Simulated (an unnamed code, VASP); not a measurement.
## Cross-check of TaCl3O between VASP and the unnamed code

Aim: how closely do two programs agree when they are given the same cell, functional and k mesh? Of the first pair: The structure shown is the start of the unnamed-code relaxation below; VASP solves that cell, so the two are compared at the walk's first step.

Main program and level: unnamed code; plane waves, with VASP 6.6.1 beside it; PBE.

### Step 1. The structure

The cell holds 5 atoms: 1 Ta, 3 Cl and 1 O. Cell: a = 5.330 Å, b = 7.329 Å, c = 33.688 Å, α = 90.0°, β = 90.0°, γ = 43.3°. Vacuum lies along c. The height across the vacuum is the one that the program set for its solve, not the one typed.

### Step 2. The unnamed code: relaxation, PBE

The unnamed code runs on its default PAW (the set named soft_2) files.

The two programs are compared at the cell with which this relaxation starts, whose forces are those of its first step.

input.yaml

```yaml
crystal:
  lattice:
    - [5.33043282, 0.0, 0.0]
    - [5.33043282, 5.0293826, 0.0]
    - [0.0, 0.0, 19.80747082]
  atoms:
    - { symbol: Ta, position: [0.0, 0.0, 0.5] }
    - { symbol: Cl, position: [0.0, 0.0, 0.6248039] }
    - { symbol: Cl, position: [0.5, 0.0, 0.5] }
    - { symbol: Cl, position: [0.0, 0.0, 0.3751961] }
    - { symbol: O, position: [0.5, 0.5, 0.5] }
  periodic: [true, true, false]
kpoints:
  mp_grid: { grid: [7, 7, 1] }
scf:
  occupations: { method: fermi_dirac, width: 0.05 }
hamiltonian:
  xc: pbe
  pseudopotentials: { kind: paw }
output:
  forces: true
  stress: true
relax:
  f_tol: 0.02
  max_steps: 50
  cell: {}
```

Command:

```bash
$ dft run input.yaml --threads 4 --pin off --max-ram 8192MiB --backend cpu --events-out ev --progress --plain --runs-dir out
```

Numbers of over 12 decimals in the logs are rounded to 6 here.

What it wrote:

```text
Warning: crystal.periodic: the lattice vector that does not repeat stood 0.000° off the slab's normal, 19.807 Å along it as the deck builds it. The run solves the slab on a vector along the normal, 33.688 Å long, with every atom where it was (on the deck's vector they left 14.86 Å outside them, and the widest stretch free of ions among them is 2.47 Å). A fractional position that the run reports is one of the run's ce [...]
crystal.periodic: the lattice vector that does not repeat stood 0.000° off the slab's normal, 19.807 Å along it as the deck builds it. The run solves the slab on a vector along the normal, 33.688 Å long, with every atom where it was (on the deck's vector they left 14.86 Å outside them, and the widest stretch free of ions among them is 2.47 Å). A fractional position that the run reports is one of the run's cell, which [...]
Engine: dft, x86_64-unknown-linux-gnu
Pseudopotentials: kind: paw
Pseudopotential: Ta, paw, valence charge 13, recommended cutoff 420 eV (normal), Ta.paw
Pseudopotential: Cl, paw, valence charge 7, recommended cutoff 420 eV (normal), Cl.paw
Pseudopotential: O, paw, valence charge 6, recommended cutoff 420 eV (normal), O.paw
Functional definition: PBE
  parameter kappa = 0.804
  parameter beta = 0.066725
  exchange = pbe_x(kappa = kappa, mu = beta*pi^2/3)
  correlation = pbe_c(beta = beta)
Crystal: 5 atoms, lattice volume = 903.140 Å³
Basis set: ecut = 420 eV, 17669 PW (Γ), exchange–correlation on 72×100×480 points (8 copies of the dense FFT grid, shifted against one another)
Bands: 25, of which v1, the nominal top of the filled ones, is band 20 counted from 1 (19 counted from 0)
Symmetry: 8 space group operations
Space group: Pmmm (ITA 47), of the structure as read, at distance tolerance 9.7e-5 Å
k-points: 16 of 49
Non-local potential: Ta, projectors of the file, l = 0: 3, l = 1: 2, l = 2: 2, l = 3: 1
Non-local potential: Cl, projectors of the file, l = 0: 2, l = 1: 2, l = 2: 2
Non-local potential: O, projectors of the file, l = 0: 2, l = 1: 2, l = 2: 1
PAW form: soft (Blöchl's): semilocal exchange-correlation on the pseudo side does not see the compensation charge
PAW one-centre angular grid: Ta, 590 points (default); XC on 64 Gauss nodes
PAW one-centre angular grid: Cl, 110 points (default); XC on 64 Gauss nodes
PAW one-centre angular grid: O, 110 points (default); XC on 64 Gauss nodes
Initial density: superposition of atomic densities (neutral atoms: chi_scale 0, normalization atom), corrected by the library's trained network
Initial wavefunctions: pseudopotential atomic-orbital guess
Functional: x = pbe(κ = 0.804, μ = 0.219515), c = pbe(β = 0.066725)
SCF iter   1: F=—  HF=-13739.211616 eV  |F-HF|=—  |Δ(HF+E_count)|=         —  Δρ=1.88e-3  dr2=4.90e-2  ethr=1.77e-3  ⟨swp⟩=9.1  Hψ=2364  notcnv=0
[...]
iter 1 solved again at ethr=4.93e-7 eV; its pass at ethr=3.10e-3 eV (dr2=1.97e-4 eV) is discarded
SCF iter   1: F=—  HF=-13744.024407 eV  |F-HF|=—  |Δ(HF+E_count)|=         —  Δρ=1.18e-4  dr2=1.20e-5  ethr=4.93e-7  ⟨swp⟩=5.5  Hψ=4502  notcnv=0
preconditioner: auto → Resta (q_TF=auto, 1.714 Å⁻¹)  ε∞=1.7  [insulator: Δε(μ)=1.663 eV  Ē_g=9.707 eV  σ=0.050 eV  W_gap=1.00  n_scr=54 (ndim 8)  ℏωp=8.2 eV  f_vac=0.790  D(μ)=0.00/eV (n_scr^D=0)  ε∞_Penn≈1.7  vacuum switching on, ρ_ref=6.8e-3 e/Å³]
SCF iter   2: F=—  HF=-13744.024408 eV  |F-HF|=—  |Δ(HF+E_count)|=   1.62e-6  Δρ=5.95e-5  dr2=7.03e-6  ethr=3.01e-8  ⟨swp⟩=2.7  Hψ=749  notcnv=0
SCF iter   3: F=—  HF=-13744.024417 eV  |F-HF|=—  |Δ(HF+E_count)|=   8.25e-6  Δρ=3.55e-5  dr2=3.42e-6  ethr=1.76e-8  ⟨swp⟩=2.7  Hψ=743  notcnv=0
SCF iter   4: F=—  HF=-13744.024536 eV  |F-HF|=—  |Δ(HF+E_count)|=   1.20e-4  Δρ=3.56e-6  dr2=5.56e-8  ethr=8.55e-9  ⟨swp⟩=2.4  Hψ=700  notcnv=0
SCF iter   5: F=—  HF=-13744.024536 eV  |F-HF|=—  |Δ(HF+E_count)|=   1.47e-8  Δρ=1.74e-6  dr2=2.85e-8  ethr=1.39e-10  ⟨swp⟩=3.1  Hψ=830  notcnv=0
SCF iter   6: F=—  HF=-13744.024536 eV  |F-HF|=—  |Δ(HF+E_count)|=  6.15e-10  Δρ=6.17e-7  dr2=2.64e-9  ethr=7.13e-11  ⟨swp⟩=1.9  Hψ=534  notcnv=0
SCF iter   7: F=—  HF=-13744.024536 eV  |F-HF|=—  |Δ(HF+E_count)|=  4.51e-10  Δρ=1.34e-7  dr2=5.57e-11  ethr=6.61e-12  ⟨swp⟩=3.0  Hψ=803  notcnv=0
SCF iter   8: F=-13744.024536 eV  HF=-13744.024536 eV  |F-HF|=7.28e-12  |Δ(HF+E_count)|=  4.91e-11  Δρ=2.74e-8  dr2=3.15e-12  ethr=1.00e-12  ⟨swp⟩=9.4  Hψ=2611  notcnv=0
SCF 9 converged in 8 iterations: F = -13744.024536 eV  dr2 = 3.15e-12
relax step   9: F+E_penalty+E_count = -13744.02453635 eV  Δ(F+E_penalty+E_count) = +5.699e-3 eV  max|allowed force component| = 6.765e-5 eV/Å  Δτ_max = 0.0000 Å  P = -0.067 N/m  Ω = 649.538 Å³  fix = [c, alpha, beta]  reactions: c +0.000 N/m  stress off target by 8.22e-2 N/m on what of the cell is left free  SCF on the basis re-selected at this cell (its energy is not comparable with the rows above)  (8 SCF iters)
[...]
relax step  10: F+E_penalty+E_count = -13744.02465122 eV  Δ(F+E_penalty+E_count) = -1.149e-4 eV  max|allowed force component| = 1.195e-4 eV/Å  Δτ_max = 0.0002 Å  P = -0.001 N/m  Ω = 648.910 Å³  energy of the carried Pulay correction = +7.603e-5 eV  fix = [c, alpha, beta]  reactions: c +0.000 N/m  (6 SCF iters, dr2 threshold 7.56e-9 eV, accepted)
[...]
relax step  11: F+E_penalty+E_count = -13744.02456291 eV  Δ(F+E_penalty+E_count) = +8.831e-5 eV  max|allowed force component| = 8.988e-5 eV/Å  Δτ_max = 0.0000 Å  P = -0.002 N/m  Ω = 648.910 Å³  fix = [c, alpha, beta]  reactions: c +0.000 N/m  stress off target by 4.00e-3 N/m on what of the cell is left free  SCF on the basis re-selected at this cell (its energy is not comparable with the rows above)  (6 SCF iters)
basis re-selected at this cell: Δ(F+E_penalty+E_count) = +8.831e-5 eV, ΔP = -0.001 N/m vs the last step (what re-selecting the basis moved, of the pressure what is left beyond the Pulay correction that the steps carried, after the strain that the cell walked since its last selection, with what the two solves' SCF thresholds leave and, on support functions, any second-order correction that the steps lacked; it is no m [...]
SCF converged after 6 iterations
Free energy (F): -13744.024563 eV
Harris-Foulkes:  -13744.024563 eV  (|F-HF|=2.00e-11)
Internal energy: -13744.024563 eV  (E = F + TS)
E sigma→0 (E₀):  -13744.024563 eV
Entropy (-TS):   -0.000000 eV (-0.000 meV/atom)
Fermi energy:    -7.108450 eV
--- Per-component energies (eV) ---
  E_band       = -825.892227
  E_kinetic    = 1017.112577
  E_local      = -53562.660500  (includes V_loc(G=0)·N_el)
  E_nonlocal   = 146.896435
  E_hartree    = 26185.407609
  E_xc         = -610.173763
  E_vxc        = -659.505778  (∫ρ·V_xc dr)
  E_paw        = -10531.976428  (= ΣΔE_a)
  E_vpaw       = -138.553382  (= ΣTr[D̂ρ^β])
  E_aug_tail   = 0.002829  (compensation charges beyond the density's cutoff)
  E_ewald      = 23611.366678
  E_smearing   = -0.000000  (= −TS)
  E_closure    = -0.000000  (closes the sum)
  Σ components = -13744.024563   (vs F -13744.024563, Δ=0.00e0)
--- Forces (eV/Å), atoms counted from 1 ---
  atom   1  Ta     0.00000000     0.00000000     0.00000000
  atom   2  Cl     0.00000000     0.00000000    -0.00008988
  atom   3  Cl     0.00000000     0.00000000     0.00000000
  atom   4  Cl     0.00000000     0.00000000     0.00008988
  atom   5  O     -0.00000000     0.00000000     0.00000000
  max |Σ_I F_I| component: 4.97e-29 eV/Å
--- 2D stress c σ (N/m, compression-positive) ---
       -0.004001       0.000000       0.000000
        0.000000      -0.000434       0.000000
        0.000000       0.000000       0.000000
  P = ½ c Tr σ = -0.0022 N/m
--- Relaxed structure (9 steps of the walk, 9 accepted, 2 SCFs on fresh bases) ---
  F+E_penalty+E_count = -13744.02456291 eV   max|allowed force component| = 8.988e-5 eV/Å   (the final SCF, on the basis selected at the relaxed cell)
  cell:  # Å, volume = 648.9102 Å³
    - [4.983262, 0.0, 0.0]
    - [4.983262, 3.865388, 0.0]
    - [0.0, 0.0, 33.688198]
  atoms:
    - { symbol: Ta, position: [0, 0, 0.293982] }
    - { symbol: Cl, position: [0, 0, 0.363107] }
    - { symbol: Cl, position: [0.5, 0, 0.293982] }
    - { symbol: Cl, position: [0, 0, 0.224858] }
    - { symbol: O, position: [0.5, 0.500000, 0.293982] }
```

It took 69 s on 4 threads of Intel Xeon Platinum 8375C at 2.90GHz (Ice Lake), shared host; peak memory 1.5 GiB.

### Step 3. VASP: single point, PBE, start cell, pair 1

The same cell, functional, mesh and smearing now go to VASP, with its own data sets.

Lines of VASP's logs that name or quote its potential files are left out.

INCAR

```
SYSTEM = TaCl3O
PREC = Accurate
ENCUT = 520
EDIFF = 1E-06
NELM = 120
ISMEAR = -1
SIGMA = 0.05
LREAL = .FALSE.
ALGO = Normal
GGA = PE
NBANDS = 25
LASPH = .TRUE.
LORBIT = 11
LWAVE = .FALSE.
LCHARG = .FALSE.
ISIF = 2
LDIPOL = .TRUE.
IDIPOL = 3
DIPOL = 0.5 0.5 0.294
LVHAR = .TRUE.
GGA_COMPAT = .FALSE.
EFERMI = MIDGAP
NELMDL = -8
KPAR = 2
```

POSCAR

```
TaCl3O
1.0
    5.3304330000      0.0000000000      0.0000000000
    5.3304330000      5.0293830000      0.0000000000
    0.0000000000      0.0000000000     33.6881980000
Ta Cl O
1 3 1
Direct
    0.0000000000      0.0000000000      0.2939823317
    0.0000000000      0.0000000000      0.3673626295
    0.4999999062      0.0000000000      0.2939823317
    0.0000000000      0.0000000000      0.2206020637
    0.5000000994      0.4999999006      0.2939823317
```

KPOINTS

```
Automatic mesh
0
Gamma
7 7 1
0 0 0
```

The projector-augmented-wave data sets are Ta_pv, Cl and O (PBE family, release 64).

Command:

```bash
$ mpirun -np 2 vasp_std
```

What it wrote:

```text
[banner, memory and clock lines left out]
running    2 mpi-ranks, on    1 nodes
 distrk:  each k-point on    1 cores,    2 groups
 distr:  one band on    1 cores,    1 groups

 POSCAR found type information on POSCAR TaClO
 POSCAR found :  3 types and       5 ions
 LDA part: xc-table for (Slater+PW92), standard interpolation
 POSCAR, INCAR and KPOINTS ok, starting setup
 FFT: planning ... GRIDC
 FFT: planning ... GRID_SOFT
 FFT: planning ... GRID
 WAVECAR not read
 entering main loop
       N       E                     dE             d eps       ncg     rms          rms(c)
DAV:   1     0.286912408900E+03    0.28691E+03   -0.13270E+04  1048   0.101E+03
DAV:   2     0.422772260213E+02   -0.24464E+03   -0.23612E+03  1325   0.177E+02
DAV:   3    -0.308968147464E+02   -0.73174E+02   -0.72947E+02   846   0.100E+02
DAV:   4    -0.346590758980E+02   -0.37623E+01   -0.37176E+01  1106   0.274E+01
DAV:   5    -0.347337220490E+02   -0.74646E-01   -0.74339E-01  1086   0.372E+00
DAV:   6    -0.347354669628E+02   -0.17449E-02   -0.17383E-02  1076   0.567E-01
DAV:   7    -0.347355364090E+02   -0.69446E-04   -0.69369E-04  1143   0.103E-01
DAV:   8    -0.347355389216E+02   -0.25126E-05   -0.25075E-05  1048   0.190E-02    0.153E+01
DAV:   9    -0.296782625771E+02    0.50573E+01   -0.32162E+01   944   0.363E+01    0.236E+01
DAV:  10    -0.277687611471E+02    0.19095E+01   -0.10308E+02   961   0.180E+01    0.840E+00
DAV:  11    -0.259349072028E+02    0.18339E+01   -0.20837E+00   992   0.105E+01    0.281E+00
DAV:  12    -0.258508906913E+02    0.84017E-01   -0.18005E+00   973   0.479E+00    0.217E+00
DAV:  13    -0.258551350345E+02   -0.42443E-02   -0.22062E-01   942   0.301E+00    0.264E+00
DAV:  14    -0.258073767853E+02    0.47758E-01   -0.85291E-01   855   0.232E+00    0.119E+00
[...]
DAV:  22    -0.257882316591E+02   -0.19513E-04   -0.10896E-05   704   0.797E-03    0.709E-03
DAV:  23    -0.257882662365E+02   -0.34577E-04   -0.47881E-06   728   0.792E-03    0.226E-03
DAV:  24    -0.257882801118E+02   -0.13875E-04   -0.67003E-07   656   0.329E-03    0.142E-03
DAV:  25    -0.257882881859E+02   -0.80742E-05   -0.68321E-07   583   0.247E-03    0.158E-03
DAV:  26    -0.257882948417E+02   -0.66558E-05   -0.34157E-07   660   0.199E-03    0.608E-04
DAV:  27    -0.257882975170E+02   -0.26753E-05   -0.39029E-08   496   0.102E-03    0.191E-04
DAV:  28    -0.257882988315E+02   -0.13145E-05   -0.18430E-08   575   0.618E-04    0.261E-04
DAV:  29    -0.257882996077E+02   -0.77616E-06    0.81259E-09   436   0.442E-04
   1 F= -.25788300E+02 E0= -.25786819E+02  d E =-.296094E-02
```

[end of part 1 of 2]

[Lines on the potential files, build, host, timing and source positions are cut from VASP's logs without a mark.]

[Logs are printed without paths, hosts, clocks, repeated set-up lines and the standing remarks that a program may print on its own settings, such as how far it seeks lower states.]

[Hosts, paths, dates, database ids (printed as entryN), source tags and the programs' standing remarks are cut or masked in the printed files.]

[VASP runs that did not converge can be left out without a line of their own.]
